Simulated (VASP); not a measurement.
# LiPb (P4/mmm) in VASP: notebook

The runs below take LiPb through single point, with PBEsol.

Everything below comes from runs of VASP 6.6.1. Logs are shortened: lines on timing, memory, paths and dates and some standing lists are left out, and cuts for length are marked.

**1. The cell of the first run**

Symmetry: P4/mmm, No. 123, tetragonal system. Conventional cell: a = 3.434 Å, b = 3.434 Å, c = 3.698 Å, α = 90.00°, β = 90.00°, γ = 90.00°. Li (site symmetry 4/mmm) has 8 Pb at 3.05 Å and 6 Li at 3.43 to 3.70 Å within 4.0 Å. Within 4.0 Å of Pb (site symmetry 4/mmm) lie 8 Li at 3.05 Å and 6 Pb at 3.43 to 3.70 Å.

**2. Single point, PBEsol (strain -0.025 along x and y, +0.050 along z)**

INCAR

```
SYSTEM = LiPb
PREC = Accurate ; ENCUT = 520
EDIFF = 1E-6 ; ISMEAR = 0
SIGMA = 0.15 ; LREAL = .FALSE.
LASPH = .TRUE. ; NELM = 60
ALGO = Fast ; ISIF = 2
LWAVE = .FALSE. ; LCHARG = .FALSE.
GGA = PS ; NBANDS = 16
```

KPOINTS

```
regular mesh
0
G
  14 14 14
  0 0 0
```

POSCAR

```
LiPb
1.0
    3.4339500000      0.0000000000      0.0000000000
    0.0000000000      3.4339500000      0.0000000000
    0.0000000000      0.0000000000      3.6981000000
Li Pb
1 1
Direct
    0.5000000000      0.5000000000      0.5000000000
    0.0000000000      0.0000000000      0.0000000000
```

Potentials or basis: VASP PAW PBE potentials, release 64 (Li_sv, Pb_d).

Run with:

```console
> cat potpaw_PBE.64/Li_sv/POTCAR potpaw_PBE.64/Pb_d/POTCAR > POTCAR
> mpirun -np 1 vasp_std > vasp.out
```

OUTCAR:

```text
SYSTEM = LiPb
   PREC = Accurate
   ENCUT = 520
   EDIFF = 1E-6
   ISMEAR = 0
   LREAL = .FALSE.
   LASPH = .TRUE.
   NELM = 60
   ISIF = 2
   GGA = PS

 ion  position               nearest neighbor table
   1  0.500  0.500  0.500-   2 3.05   2 3.05   2 3.05   2 3.05   2 3.05   2 3.05   2 3.05   2 3.05

   2  0.000  0.000  0.000-   1 3.05   1 3.05   1 3.05   1 3.05   1 3.05   1 3.05   1 3.05   1 3.05

  LATTYP: Found a simple tetragonal cell.
 ALAT       =     3.4339500000
 C/A-ratio  =     1.0769230769

  Lattice vectors:

 A1 = (   3.4339500000,   0.0000000000,   0.0000000000)
 A2 = (   0.0000000000,   3.4339500000,   0.0000000000)
 A3 = (   0.0000000000,   0.0000000000,   3.6981000000)

Analysis of symmetry for initial positions (statically):
=====================================================================
 Subroutine PRICEL returns:
 Original cell was already a primitive cell.

 Routine SETGRP: Setting up the symmetry group for a
 simple tetragonal supercell.

 Subroutine GETGRP returns: Found 16 space group operations
 (whereof 16 operations were pure point group operations)
 out of a pool of 16 trial point group operations.

The static configuration has the point symmetry D_4h.

Analysis of symmetry for dynamics (positions and initial velocities):
=====================================================================
 Subroutine PRICEL returns:
 Original cell was already a primitive cell.

 Routine SETGRP: Setting up the symmetry group for a
 simple tetragonal supercell.

 Subroutine GETGRP returns: Found 16 space group operations
 (whereof 16 operations were pure point group operations)
 out of a pool of 16 trial point group operations.

The dynamic configuration has the point symmetry D_4h.

 Subroutine INISYM returns: Found 16 space group operations
 (whereof 16 operations are pure point group operations),
 and found     1 'primitive' translations

----------------------------------------------------------------------------------------

                                     Primitive cell

  volume of cell :      43.6080

  direct lattice vectors                    reciprocal lattice vectors
     3.433950000  0.000000000  0.000000000     0.291209831  0.000000000  0.000000000
     0.000000000  3.433950000  0.000000000     0.000000000  0.291209831  0.000000000
     0.000000000  0.000000000  3.698100000     0.000000000  0.000000000  0.270409129

  length of vectors
     3.433950000  3.433950000  3.698100000     0.291209831  0.291209831  0.270409129

  position of ions in fractional coordinates (direct lattice)
     0.500000000  0.500000000  0.500000000
[... 76 lines left out ...]
   ENCUT  =  520.0 eV  38.22 Ry    6.18 a.u.   6.38  6.38  6.88*2*pi/ulx,y,z
   NELM   =     60;   NELMIN=  2; NELMDL= -5     # of ELM steps
   EDIFF  = 0.1E-05   stopping-criterion for ELM
   LREAL  =      F    real-space projection
   EDIFFG = 0.1E-04   stopping-criterion for IOM
   NSW    =      0    number of steps for IOM
   IBRION =     -1    ionic relax: 0-MD 1-quasi-New 2-CG
   NFREE  =      0    steps in history (QN), initial steepest desc. (CG)
   ISIF   =      2    stress and relaxation
   ISYM   =      2    0-nonsym 1-usesym 2-fastsym
   POTIM  = 0.5000    time-step for ionic-motion
   TEBEG  =    0.0;   TEEND  =   0.0 temperature during run
   PSTRESS=    0.0 pullay stress
   NELECT =      17.0000    total number of electrons
   NUPDOWN=      -1.0000    fix difference up-down
   EMIN   =  10.00;   EMAX   =-10.00  energy-range for DOS
   EFERMI =   0.00;   METHOD = LEGACY
   ISMEAR =     0;   SIGMA  =   0.15  broadening in eV -4-tet -1-fermi 0-gaus
   EFERMI_NEDOS =   21; number of points for ismear=-14 and -15
   IALGO  =     68    algorithm
   IMIX   =      4    mixing-type and parameters
     AMIX     =   0.40;   BMIX     =  1.00
     AMIX_MAG =   1.60;   BMIX_MAG =  1.00
  volume/ion in A,a.u.               =      21.80       147.14
  Fermi-wavevector in a.u.,A,eV,Ry     =   1.195920  2.259962 19.459401  1.430226
  Thomas-Fermi vector in A             =   2.331874
   LORBIT       =      0    0 simple, 1 ext, 2 COOP (PROOUT), +10 PAW based schemes
   GGA     = PS    functional components
   LHFCALC =     F    Hartree Fock is set to
   AEXX    =    0.0000 exact exchange contribution
   IVDW    =     0    specifies the selected vdW correction
   LEPSILON=     F    determine dielectric tensor
   LRPA    =     F    only Hartree local field effects (RPA)
 non-spin polarized calculation
 RMM-DIIS sequential band-by-band and
 Gauss-broadening in eV      SIGMA  =   0.15
  energy-cutoff  :      520.00
  volume of cell :       43.61
 maximum number of plane-waves:      1194
 NGX is ok and might be reduce to    28
   NGX = 13   NGY = 13   NGZ = 13

 number of electron      16.9999985 magnetization

 Free energy of the ion-electron system (eV)
  ---------------------------------------------------
  ext. energy  EPLUGINS =         0.00000000
  ---------------------------------------------------
  free energy    TOTEN  =        -6.54742021 eV

  energy without entropy =       -6.53953480  energy(sigma->0) =       -6.54347751

 E-fermi :   5.5342     XC(G=0):  -9.6332

 val. band max:        5.5337175076   @ k =   0.2857   0.2143   0.2143
 cond. band min:       5.5436602567   @ k =   0.1429   0.0714   0.1429
 fundamental gap:      0.0099427491
 Fermi energy:         5.5341839503

 k-point     1 :       0.0000    0.0000    0.0000
  band No.  band energies     occupation
      1     -40.4238      2.00000
      2     -11.3265      2.00000
      3     -11.2499      2.00000
      4     -11.0246      2.00000
      5     -11.0246      2.00000
      6     -10.9971      2.00000
[... 433 lines left out ...]
      3     -11.1280      2.00000
      4     -11.1073      2.00000
      5     -11.0574      2.00000
      6     -11.0338      2.00000
[... 8 lines left out ...]
     15      17.5105      0.00000
     16      18.3589      0.00000

 [... further k-points ...]
[... 5 lines left out ...]
  --------------------------------------------------------------------------------------
  -------------------------------------------------------------------------------------
  Total        0.0799555      0.0799555     -0.3679660      0.0000000      0.0000000      0.0000000
  in kB        2.9375988      2.9375988    -13.5192199      0.0000000      0.0000000      0.0000000
  external PRESSURE =      -2.5480074 kB  Pullay stress =       0.0000000 kB

 VOLUME and BASIS-vectors are now :
 -----------------------------------------------------------------------------
  energy-cutoff  :      520.00
  volume of cell :       43.61
      direct lattice vectors                 reciprocal lattice vectors
     3.433950000  0.000000000  0.000000000     0.291209831  0.000000000  0.000000000
     0.000000000  3.433950000  0.000000000     0.000000000  0.291209831  0.000000000
     0.000000000  0.000000000  3.698100000     0.000000000  0.000000000  0.270409129

 POSITION                                       TOTAL-FORCE (eV/Angst)
 -----------------------------------------------------------------------------------
      1.71697      1.71697      1.84905         0.000000      0.000000      0.000000
      0.00000      0.00000      0.00000         0.000000      0.000000      0.000000
 -----------------------------------------------------------------------------------
    total drift:                                0.000000      0.000000      0.000000

  FREE ENERGIE OF THE ION-ELECTRON SYSTEM (eV)
  ---------------------------------------------------
  free  energy   TOTEN  =        -6.5474202089 eV

  energy  without entropy=       -6.5395348012  energy(sigma->0) =       -6.54347751
```

OSZICAR:

```text
N       E                     dE             d eps       ncg     rms          rms(c)
DAV:   1     0.131585479193E+03    0.13159E+03   -0.77658E+03  9272   0.114E+03
DAV:   2     0.239775645309E+01   -0.12919E+03   -0.12409E+03 10008   0.306E+02
DAV:   3    -0.638286294289E+01   -0.87806E+01   -0.86713E+01 17136   0.722E+01
DAV:   4    -0.660363619984E+01   -0.22077E+00   -0.22013E+00 11024   0.880E+00
DAV:   5    -0.661107219790E+01   -0.74360E-02   -0.74319E-02 14832   0.169E+00    0.128E+00
RMM:   6    -0.655971781715E+01    0.51354E-01   -0.58318E-02 11420   0.303E+00    0.626E-01
RMM:   7    -0.654786532999E+01    0.11852E-01   -0.29942E-02 11665   0.169E+00    0.179E-01
RMM:   8    -0.654719940891E+01    0.66592E-03   -0.54193E-03 14995   0.894E-01    0.191E-02
RMM:   9    -0.654736375783E+01   -0.16435E-03   -0.16168E-03 15914   0.338E-01    0.289E-02
RMM:  10    -0.654739431796E+01   -0.30560E-04   -0.39328E-04 15331   0.254E-01    0.176E-02
RMM:  11    -0.654741401754E+01   -0.19700E-04   -0.18441E-04 16091   0.121E-01    0.252E-02
RMM:  12    -0.654741441574E+01   -0.39820E-06   -0.66921E-05 15353   0.878E-02    0.324E-03
RMM:  13    -0.654741813322E+01   -0.37175E-05   -0.33964E-05 16389   0.477E-02    0.263E-03
RMM:  14    -0.654741971604E+01   -0.15828E-05   -0.14753E-05 14642   0.293E-02    0.256E-03
RMM:  15    -0.654742020889E+01   -0.49285E-06   -0.69503E-06 13223   0.201E-02
   1 F= -.65474202E+01 E0= -.65434775E+01  d E =-.788541E-02
```

Wall time 6 min (1 thread of Oxide Virtual Turin-like, shared host); peak memory 0.26 GiB.

Results:

| Item | Value |
| --- | --- |
| Free energy | -6.5474 eV |
| Band gap on the k mesh | zero (an odd number of electrons rules out a gap without spin polarisation) |

Caveat: the cell differs from its parent crystal (strain -0.025 along x and y, +0.050 along z); the cutoff is under 1.25 times the usual one of these potentials, so pressure, stress and relaxed cells hold a basis-set (Pulay) error; the PAW data sets were made with another functional, which shifts forces and pressure a little; spin-orbit coupling is left out, which moves the levels of the heavy elements.

(Part 1 of 2 ends here.)
